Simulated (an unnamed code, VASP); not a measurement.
**CdTe: VASP beside the unnamed code**

Wanted: the spread between two codes on one cell, functional and k mesh. The cell is taken from a series of runs on this material, whose earlier steps may have relaxed, scaled, displaced or heated it; both programs get it as it stands.

Main program and level: unnamed code; plane waves, with VASP 6.6.1 beside it; PBE0.

## 1. The starting structure

The structure is cubic, space group F-43m (No. 216). Conventional cell: a = 6.410 Å, b = 6.410 Å, c = 6.410 Å, α = 90.00°, β = 90.00°, γ = 90.00°. Nearest to Cd lie 4 Te at 2.78 Å. Te has 4 Cd at 2.78 Å nearest. Farther neighbours and most contacts between anions are not listed.

Coordinates:

```
Cd Te
1.0
     0.00000    3.20500    3.20500
     3.20500    0.00000    3.20500
     3.20500    3.20500    0.00000
Cd Te
1 1
Direct
  0.00000 0.00000 0.00000
  0.25000 0.25000 0.25000
```

## 2. VASP: single point, PBE0

With cell and atoms fixed, the geometry can't cause a difference; cores, projectors, grids and the points listed under the comparison can.

Lines of VASP's logs that name or quote its potential files are left out.

The run reads the wave functions of an earlier VASP run, which isn't shown here.

File INCAR:

```
SYSTEM = CdTe
PREC = Accurate
ENCUT = 400
EDIFF = 1E-06
NELM = 100
ISMEAR = 0
SIGMA = 0.02
LREAL = .FALSE.
ALGO = Normal
LHFCALC = .TRUE.
AEXX = 0.25
GGA = PE
LASPH = .TRUE.
NBANDS = 15
PRECFOCK = Fast
LORBIT = 11
LWAVE = .FALSE.
LCHARG = .FALSE.
KPAR = 16
ISIF = 2
```

File POSCAR:

```
CdTe
1.0
    0.0000000000      3.2050000000      3.2050000000
    3.2050000000      0.0000000000      3.2050000000
    3.2050000000      3.2050000000      0.0000000000
Cd Te
1 1
Direct
    0.0000000000      0.0000000000      0.0000000000
    0.2500000000      0.2500000000      0.2500000000
```

File KPOINTS:

```
Automatic mesh
0
Gamma
6 6 6
0 0 0
```

PAW data sets: Cd and Te (PBE family, release 64).

Launch:

```sh
mpirun -np 16 vasp_std
```

Numbers of over 12 decimals in the logs are rounded to 6 here.

Log:

```text
[banner, memory and clock lines left out]
running   16 mpi-ranks, on    1 nodes
 distrk:  each k-point on    1 cores,   16 groups
 distr:  one band on    1 cores,    1 groups

 POSCAR found type information on POSCAR CdTe
 POSCAR found :  2 types and       2 ions
|                                                                             |
|           W    W    AA    RRRRR   N    N  II  N    N   GGGG   !!!           |
|           W    W   A  A   R    R  NN   N  II  NN   N  G    G  !!!           |
|           W    W  A    A  R    R  N N  N  II  N N  N  G       !!!           |
|           W WW W  AAAAAA  RRRRR   N  N N  II  N  N N  G  GGG   !            |
|           WW  WW  A    A  R   R   N   NN  II  N   NN  G    G                |
|           W    W  A    A  R    R  N    N  II  N    N   GGGG   !!!           |
|                                                                             |
|     For optimal performance we recommend to set                             |
|       NCORE = 2 up to number-of-cores-per-socket                            |
|     NCORE specifies how many cores store one orbital (NPAR=cpu/NCORE).      |
|     This setting can greatly improve the performance of VASP for DFT.       |
|     The default, NCORE=1 might be grossly inefficient on modern             |
|     multi-core architectures or massively parallel machines. Do your        |
|     Unfortunately you need to use the default for GW and RPA                |
|     calculations (for HF NCORE is supported but not extensively tested      |
|     yet).                                                                   |
|                                                                             |

 LDA part: xc-table for (Slater+PW92), standard interpolation
 found WAVECAR, reading the header
 POSCAR, INCAR and KPOINTS ok, starting setup
 FFT: planning ... GRIDC
 FFT: planning ... GRID_SOFT
 FFT: planning ... GRID
 reading WAVECAR
 the WAVECAR file was read successfully
 initial charge from wavefunction
 entering main loop
       N       E                     dE             d eps       ncg     rms          rms(c)
DAV:   1    -0.652295033544E+01   -0.65230E+01   -0.11624E+00   480   0.815E+00    0.973E+00
DAV:   2    -0.653465005332E+01   -0.11700E-01   -0.52788E-02   557   0.255E+00    0.653E+00
DAV:   3    -0.653422488879E+01    0.42516E-03   -0.37683E-03   677   0.706E-01    0.402E+00
DAV:   4    -0.653399603815E+01    0.22885E-03   -0.29646E-04   578   0.174E-01    0.240E+00
DAV:   5    -0.653392116017E+01    0.74878E-04   -0.70991E-05   564   0.682E-02    0.144E+00
DAV:   6    -0.653390804750E+01    0.13113E-04   -0.26220E-05   564   0.374E-02    0.865E-01
DAV:   7    -0.653390650537E+01    0.15421E-05   -0.44805E-06   557   0.172E-02    0.523E-01
DAV:   8    -0.653390681276E+01   -0.30739E-06   -0.82335E-07   394   0.859E-03
   1 F= -.65339068E+01 E0= -.65339068E+01  d E =-.362981E-29
```

Hardware: 16 MPI ranks of AMD EPYC 9R45 (Zen 5), shared host.

Parts of OUTCAR (step 2):

```text
ion  position               nearest neighbor table
   1  0.000  0.000  0.000-   2 2.78   2 2.78   2 2.78   2 2.78
   2  0.250  0.250  0.250-   1 2.78   1 2.78   1 2.78   1 2.78

  LATTYP: Found a face centered cubic cell.
 ALAT       =     6.4100000000

 Subroutine GETGRP returns: Found 24 space group operations
 (whereof 24 operations were pure point group operations)

The static configuration has the point symmetry T_d .

 Found     16 irreducible k-points:

   k-points           NKPTS =     16   k-points in BZ     NKDIM =    216   number of bands    NBANDS=     15

   dimension x,y,z NGX =    30 NGY =   30 NGZ =   30
   dimension x,y,z NGXF=    60 NGYF=   60 NGZF=   60

   ENCUT  =  400.0 eV  29.40 Ry    5.42 a.u.   7.39  7.39  7.39*2*pi/ulx,y,z

   NELECT =      18.0000    total number of electrons

 k-points in reciprocal lattice and weights: Automatic mesh
   0.00000000  0.00000000  0.00000000       0.005
   0.16666667  0.00000000  0.00000000       0.037
   0.33333333  0.00000000  0.00000000       0.037
   0.50000000  0.00000000  0.00000000       0.019
   0.16666667  0.16666667  0.00000000       0.028
   0.33333333  0.16666667  0.00000000       0.111
   0.50000000  0.16666667  0.00000000       0.111
  -0.33333333  0.16666667  0.00000000       0.111
  -0.16666667  0.16666667  0.00000000       0.056
[...]
-0.33333333  0.33333333  0.16666667       0.111
  -0.33333333  0.50000000  0.16666667       0.056

  exchange ACFDT corr.  =         0.00000000  see jH, gK, PRB 81, 115126

 average (electrostatic) potential at core
       1 -32.0178       2 -86.8701

 E-fermi :   1.9621

 k-point     1 :       0.0000    0.0000    0.0000
  band No.  band energies     occupation
    ...
      5      -7.6750      2.00000
      6      -7.6750      2.00000
      7       1.8084      2.00000
      8       1.8084      2.00000
      9       1.8084      2.00000
     10       4.0825      0.00000
     11       7.9355      0.00000
     12       7.9355      0.00000
     13       7.9355      0.00000
     14      11.0519      0.00000
    ...

 k-point     2 :       0.1667    0.0000    0.0000
  band No.  band energies     occupation
    ...
      5      -7.6761      2.00000
      6      -7.6761      2.00000
      7      -0.0474      2.00000
      8       1.5438      2.00000
      9       1.5438      2.00000
     10       5.1733      0.00000
     11       8.0854      0.00000
     12       8.3196      0.00000
     13       8.3196      0.00000
     14      11.9324      0.00000
    ...

 k-point     3 :       0.3333    0.0000    0.0000
  band No.  band energies     occupation
    ...
      5      -7.6723      2.00000
      6      -7.5111      2.00000
      7      -2.2423      2.00000
      8       1.0976      2.00000
      9       1.0976      2.00000
     10       5.2356      0.00000
     11       8.6021      0.00000
     12       8.6021      0.00000
     13       9.8021      0.00000
     14      11.5304      0.00000
    ...

  Total        1.1495206      1.1495206      1.1495206      0.0000000      0.0000000      0.0000000
  in kB       27.9713390     27.9713390     27.9713390      0.0000000      0.0000000      0.0000000
  external PRESSURE =      27.9713390 kB  Pullay stress =       0.0000000 kB

  energy-cutoff  :      400.00
  volume of cell :       65.84
      direct lattice vectors                 reciprocal lattice vectors
     0.000000000  3.205000000  3.205000000    -0.156006240  0.156006240  0.156006240
     3.205000000  0.000000000  3.205000000     0.156006240 -0.156006240  0.156006240
     3.205000000  3.205000000  0.000000000     0.156006240  0.156006240 -0.156006240

 POSITION                                       TOTAL-FORCE (eV/Angst)
 -----------------------------------------------------------------------------------
      0.00000      0.00000      0.00000         0.000000      0.000000      0.000000
      1.60250      1.60250      1.60250        -0.000000     -0.000000     -0.000000
 -----------------------------------------------------------------------------------
    total drift:                                0.000003      0.000008      0.000002

  FREE ENERGIE OF THE ION-ELECTRON SYSTEM (eV)
  ---------------------------------------------------
  free  energy   TOTEN  =        -6.5339068128 eV

  energy  without entropy=       -6.5339068128  energy(sigma->0) =       -6.53390681

 total charge
# of ion       s       p       d       tot
------------------------------------------
    1        0.448   0.334   9.569  10.352
    2        1.305   2.253   0.022   3.580
--------------------------------------------------
tot          1.753   2.587   9.591  13.932

[... 3 further parts left out ...]
```

The run ends at a pressure of 2.80 GPa.

## 3. The unnamed code: single point, PBE0

The unnamed code runs on its default PAW (the set named soft_2) files.

The same cell, functional, mesh and smearing now go to the unnamed code, which takes its cutoff from its data sets.

File input.yaml:

```yaml
crystal:
  lattice:
    - [0.0, 3.205, 3.205]
    - [3.205, 0.0, 3.205]
    - [3.205, 3.205, 0.0]
  atoms:
    - { symbol: Cd, position: [0.0, 0.0, 0.0] }
    - { symbol: Te, position: [0.25, 0.25, 0.25] }
kpoints:
  mp_grid: { grid: [6, 6, 6] }
  band_path:
    path:
      - [0.0, 0.0, 0.0]
      - [-0.5, -0.5, 0.0]
      - [-0.375, -0.375, 0.25]
      - [-0.375, 0.0, 0.375]
      - [0.0, 0.0, 0.5]
      - [-0.5, -0.25, 0.25]
    npoints: 1
hamiltonian:
  xc: pbe0
scf:
  occupations: { method: gaussian, width: 0.02 }
  n_extra_bands: 5
output:
  eigenvalues: true
  populations: true
```

Launch:

```sh
dft run input.yaml --threads 8 --pin off --max-ram 16384MiB --backend cpu --events-out ev --progress --plain --runs-dir out
```

Log:

```text
scf.n_extra_bands = 5 over 18 filled bands (N_el = 36.0): the run solves 23 bands
Engine: dft, x86_64-unknown-linux-gnu
Pseudopotentials: kind: paw
Pseudopotential: Cd, paw, valence charge 20, recommended cutoff 420 eV (normal), Cd.paw
Pseudopotential: Te, paw, valence charge 16, recommended cutoff 420 eV (normal), Te.paw
Functional definition: PBE0
  parameter a = 0.25
  parameter kappa = 0.804
  parameter beta = 0.066725
  exchange = (1 - a)*pbe_x(kappa = kappa, mu = beta*pi^2/3) + a*exact_x
  correlation = pbe_c(beta = beta)
Crystal: 2 atoms, lattice volume = 65.844 Å³
Basis set: ecut = 420 eV, 1243 PW (Γ)
Bands: 23, of which v1, the nominal top of the filled ones, is band 18 counted from 1 (17 counted from 0)
Symmetry: 24 space group operations
Space group: F-43m (ITA 216), of the structure as read, at distance tolerance 4.0e-5 Å
k-points: 16 of 216 (time reversal used)
Non-local potential: Cd, projectors of the file, l = 0: 3, l = 1: 2, l = 2: 2, l = 3: 1
Non-local potential: Te, projectors of the file, l = 0: 2, l = 1: 2, l = 2: 2, l = 3: 2
PAW form: soft (Blöchl's): semilocal exchange-correlation on the pseudo side does not see the compensation charge
PAW frozen core: Cd, regenerated for the run's functional, and the local potential with it (the file was generated under x = pbe(κ = 0.804, μ = 0.219515), c = pbe(β = 0.066725))
PAW frozen core: Te, regenerated for the run's functional, and the local potential with it (the file was generated under x = pbe(κ = 0.804, μ = 0.219515), c = pbe(β = 0.066725))
PAW one-centre angular grid: Cd, 590 points (default); XC on 64 Gauss nodes
PAW one-centre angular grid: Te, 590 points (default); XC on 64 Gauss nodes
Initial density: superposition of atomic densities (neutral atoms: chi_scale 0, normalization atom), corrected by the library's trained network
Initial wavefunctions: pseudopotential atomic-orbital guess
Functional: x = pbe(κ = 0.804, μ = 0.219515), c = pbe(β = 0.066725), warm-up for x = 0.75 pbe(κ = 0.804, μ = 0.219515) + 0.25 exact, c = pbe(β = 0.066725)
SCF iter   1: F=—  HF=-15235.253340 eV  |F-HF|=—  |Δ(HF+E_count)|=         —  Δρ=1.44e-3  dr2=2.81e-3  ethr=1.77e-3  ⟨swp⟩=9.2  Hψ=1643  notcnv=0
preconditioner: auto → none  [insulator: Δε(μ)=0.855 eV  Ē_g=12.221 eV  σ=0.020 eV  W_gap=1.00  n_scr=14 (ndim 8)  ℏωp=19.4 eV  f_vac=0.179  D(μ)=0.00/eV (n_scr^D=0)]
iter 2 solved again at ethr=2.29e-7 eV; its pass at ethr=7.80e-6 eV (dr2=8.23e-5 eV) is discarded
SCF iter   2: F=—  HF=-15235.252885 eV  |F-HF|=—  |Δ(HF+E_count)|=   4.55e-4  Δρ=3.33e-4  dr2=8.40e-5  ethr=2.29e-7  ⟨swp⟩=3.2  Hψ=1794  notcnv=0  defer=1
SCF iter   3: F=-15235.252965 eV  HF=-15235.252943 eV  |F-HF|=2.27e-5  |Δ(HF+E_count)|=   5.77e-5  Δρ=1.50e-4  dr2=1.83e-5  ethr=2.29e-7  ⟨swp⟩=3.1  Hψ=892  notcnv=0  defer=1
SCF 1 stopped early in 3 iterations: F = -15235.252965 eV  dr2 = 1.83e-5
  greatest PAW one-centre occupation: 1.000 electrons in one spin orbital (limit 2), on the Cd atom at site 0 (counted from 0), in its partial waves of l = 0
Initial density: handed on by an earlier stage of this run
Initial wavefunctions: those handed on with the density
Functional: x = 0.75 pbe(κ = 0.804, μ = 0.219515) + 0.25 exact, c = pbe(β = 0.066725)
Frozen-core exchange: fock
SCF iter   1: F=—  HF=-15242.081713 eV  |F-HF|=—  |Δ(HF+E_count)|=         —  Δρ=5.27e-3  dr2=1.29e-2  ethr=5.08e-7  ⟨swp⟩=7.6  Hψ=1789  notcnv=0
preconditioner: auto → none  [insulator: Δε(μ)=2.238 eV  Ē_g=14.831 eV  σ=0.020 eV  W_gap=1.00  n_scr=14 (ndim 8)  ℏωp=19.4 eV  f_vac=0.176  D(μ)=0.00/eV (n_scr^D=0)]
SCF iter   2: F=—  HF=-15242.078553 eV  |F-HF|=—  |Δ(HF+E_count)|=   3.16e-3  Δρ=1.99e-3  dr2=2.49e-3  ethr=5.08e-7  ⟨swp⟩=4.0  Hψ=1176  notcnv=0
SCF iter   3: F=—  HF=-15242.088929 eV  |F-HF|=—  |Δ(HF+E_count)|=   1.04e-2  Δρ=1.50e-3  dr2=9.56e-4  ethr=5.08e-7  ⟨swp⟩=4.0  Hψ=1196  notcnv=0
SCF iter   4: F=—  HF=-15242.088770 eV  |F-HF|=—  |Δ(HF+E_count)|=   1.59e-4  Δρ=4.11e-4  dr2=1.07e-4  ethr=5.08e-7  ⟨swp⟩=3.0  Hψ=796  notcnv=0
SCF iter   5: F=—  HF=-15242.089054 eV  |F-HF|=—  |Δ(HF+E_count)|=   2.84e-4  Δρ=2.00e-4  dr2=2.47e-5  ethr=1.64e-7  ⟨swp⟩=3.4  Hψ=825  notcnv=0
SCF iter   6: F=-15242.089048 eV  HF=-15242.089049 eV  |F-HF|=7.86e-8  |Δ(HF+E_count)|=   5.88e-6  Δρ=2.70e-5  dr2=4.28e-6  ethr=5.72e-8  ⟨swp⟩=3.0  Hψ=773  notcnv=0
SCF 2 stopped early in 6 iterations: F = -15242.089048 eV  dr2 = 4.28e-6
hybrid outer 1: dexx = +1.262e-2 eV, tail = 8.28e-5 eV
Frozen-core exchange: fock
SCF iter   1: F=—  HF=-15242.089280 eV  |F-HF|=—  |Δ(HF+E_count)|=         —  Δρ=5.83e-5  dr2=1.82e-6  ethr=1.15e-6  ⟨swp⟩=3.8  Hψ=830  notcnv=0
preconditioner: auto → none  [insulator: Δε(μ)=2.349 eV  Ē_g=14.782 eV  σ=0.020 eV  W_gap=1.00  n_scr=14 (ndim 8)  ℏωp=19.4 eV  f_vac=0.179  D(μ)=0.00/eV (n_scr^D=0)]
SCF iter   2: F=—  HF=-15242.089280 eV  |F-HF|=—  |Δ(HF+E_count)|=   1.48e-7  Δρ=1.88e-5  dr2=2.95e-7  ethr=4.65e-9  ⟨swp⟩=3.9  Hψ=983  notcnv=0
SCF iter   3: F=-15242.089280 eV  HF=-15242.089280 eV  |F-HF|=2.64e-8  |Δ(HF+E_count)|=   4.02e-7  Δρ=7.94e-6  dr2=4.50e-8  ethr=5.40e-10  ⟨swp⟩=3.7  Hψ=878  notcnv=0
SCF 3 converged in 3 iterations: F = -15242.089280 eV  dr2 = 4.50e-8
  greatest PAW one-centre occupation: 1.000 electrons in one spin orbital (limit 2), on the Cd atom at site 0 (counted from 0), in its partial waves of l = 1
hybrid outer 2: dexx = +8.161e-7 eV, tail = 1.28e-7 eV, Δε = 2.82e-3 eV (about 1.86e-4 eV left of the loop's levels)
NSCF: frozen V_eff on 6 k-points
hybrid SCF converged: 2 outer / 9 inner (+3 warm-up), last move |dexx| = 8.16e-7 eV, tail = 1.28e-7 eV
Stability not checked: this state was not tested for a lower state beside it, because the functional holds exact exchange (a hybrid, or Hartree-Fock), whose exchange loop this test does not read (fock_operator; see scf.lower_state_search)
Free energy (F): -15242.089280 eV
Frozen-core exchange: fock
Harris-Foulkes:  -15242.089280 eV  (|F-HF|=2.64e-8)
Internal energy: -15242.089280 eV  (E = F + TS)
E sigma→0 (E₀):  -15242.089280 eV
Fermi energy:    8.300871 eV
--- Per-component energies (eV) ---
  E_band       = -880.742649
  E_kinetic    = 687.198967
  E_local      = -5349.364742  (includes V_loc(G=0)·N_el)
  E_nonlocal   = -277.085434
  E_hartree    = 2708.133741
  E_xc         = -232.271093
  E_vxc        = -251.620637  (∫ρ·V_xc dr)
  E_exx        = -148.539644  (= α·E_x^exact, valence–valence)
  E_paw        = -8674.636688  (= ΣΔE_a)
  E_vpaw       = -809.049237  (= ΣTr[D̂ρ^β])
  E_aug_tail   = -0.000209  (compensation charges beyond the density's cutoff)
  E_ewald      = -3954.745301
  E_core_change = -0.778877  (= ΣΔE_core)
  E_smearing   = -0.000000  (= −TS)
  E_closure    = 0.000000  (closes the sum)
  Σ components = -15242.089280   (vs F -15242.089280, Δ=1.82e-12)
--- Band table (eV; the first three rows and the last of 16) ---
  k-point 0: bands = [... 14 lower, -2.4129, 7.1260, 7.1260, 7.1260, 9.4755, 13.2407, 13.2407, 13.2407, ... 1 higher]
  k-point 1: bands = [... 14 lower, -2.4147, 5.2831, 6.8608, 6.8608, 10.5383, 13.3880, 13.6255, 13.6255, ... 1 higher]
  k-point 2: bands = [... 14 lower, -2.2418, 3.0796, 6.4139, 6.4139, 10.5811, 13.9114, 13.9114, 15.0919, ... 1 higher]
  k-point 15: bands = [... 14 lower, -1.6531, 2.3712, 4.5385, 4.6622, 12.2739, 12.4707, 15.5627, 15.8153, ... 1 higher]
--- Löwdin populations: 2 sites ---
  site symbol       q [e]
     0     Cd     18.7954
     1     Te     16.9941
  spilling = 0.005847 (of n_electrons = 36.000000)
```

Elapsed: 48 s, on 8 threads of AMD EPYC 7R43 (Zen 3), shared host; peak memory 2.3 GiB.

## 4. Differences

Known differences besides the potentials themselves: exact exchange at q = 0 is treated differently, which shows on coarse meshes; VASP keeps PBE cores, the unnamed code makes them for the functional; the data sets hold 36 valence electrons in the unnamed code (on its default PAW (the set named soft_2) files) and 18 in VASP; the cutoff is 420 eV in the unnamed code and 400 eV in VASP; VASP takes a coarser grid for exact exchange (PRECFOCK = Fast). Total energies have different zeros and are not compared.

The two programs side by side:

```tsv
quantity	unnamed code	VASP	difference
gap on the k mesh (eV)	2.349	2.274	+0.075
```

A gap on the mesh is an upper bound, since the band edges may lie between its points.

## 5. Results

| Item | Value |
| --- | --- |
| difference in gap on the k mesh (single point, PBE0) | 0.075 eV |

What this shows: The difference in gap on the k mesh is 0.075 eV (single point, PBE0), within the 0.08 eV picked in this series as the mark of a large difference. The data sets hold unlike numbers of valence electrons (36 in the unnamed code and 18 in VASP), so part of the differences may come from the potentials. How closely two codes agree says nothing of how well the functional describes the real material.

[Lines on the potential files, build, host, timing and source positions are cut from VASP's logs without a mark.]

[Logs are printed without paths, hosts, clocks, repeated set-up lines and the standing remarks that a program may print on its own settings, such as how far it seeks lower states.]

[Hosts, paths, dates, database ids (printed as entryN), source tags and the programs' standing remarks are cut or masked in the printed files.]

[VASP runs that did not converge can be left out without a line of their own.]
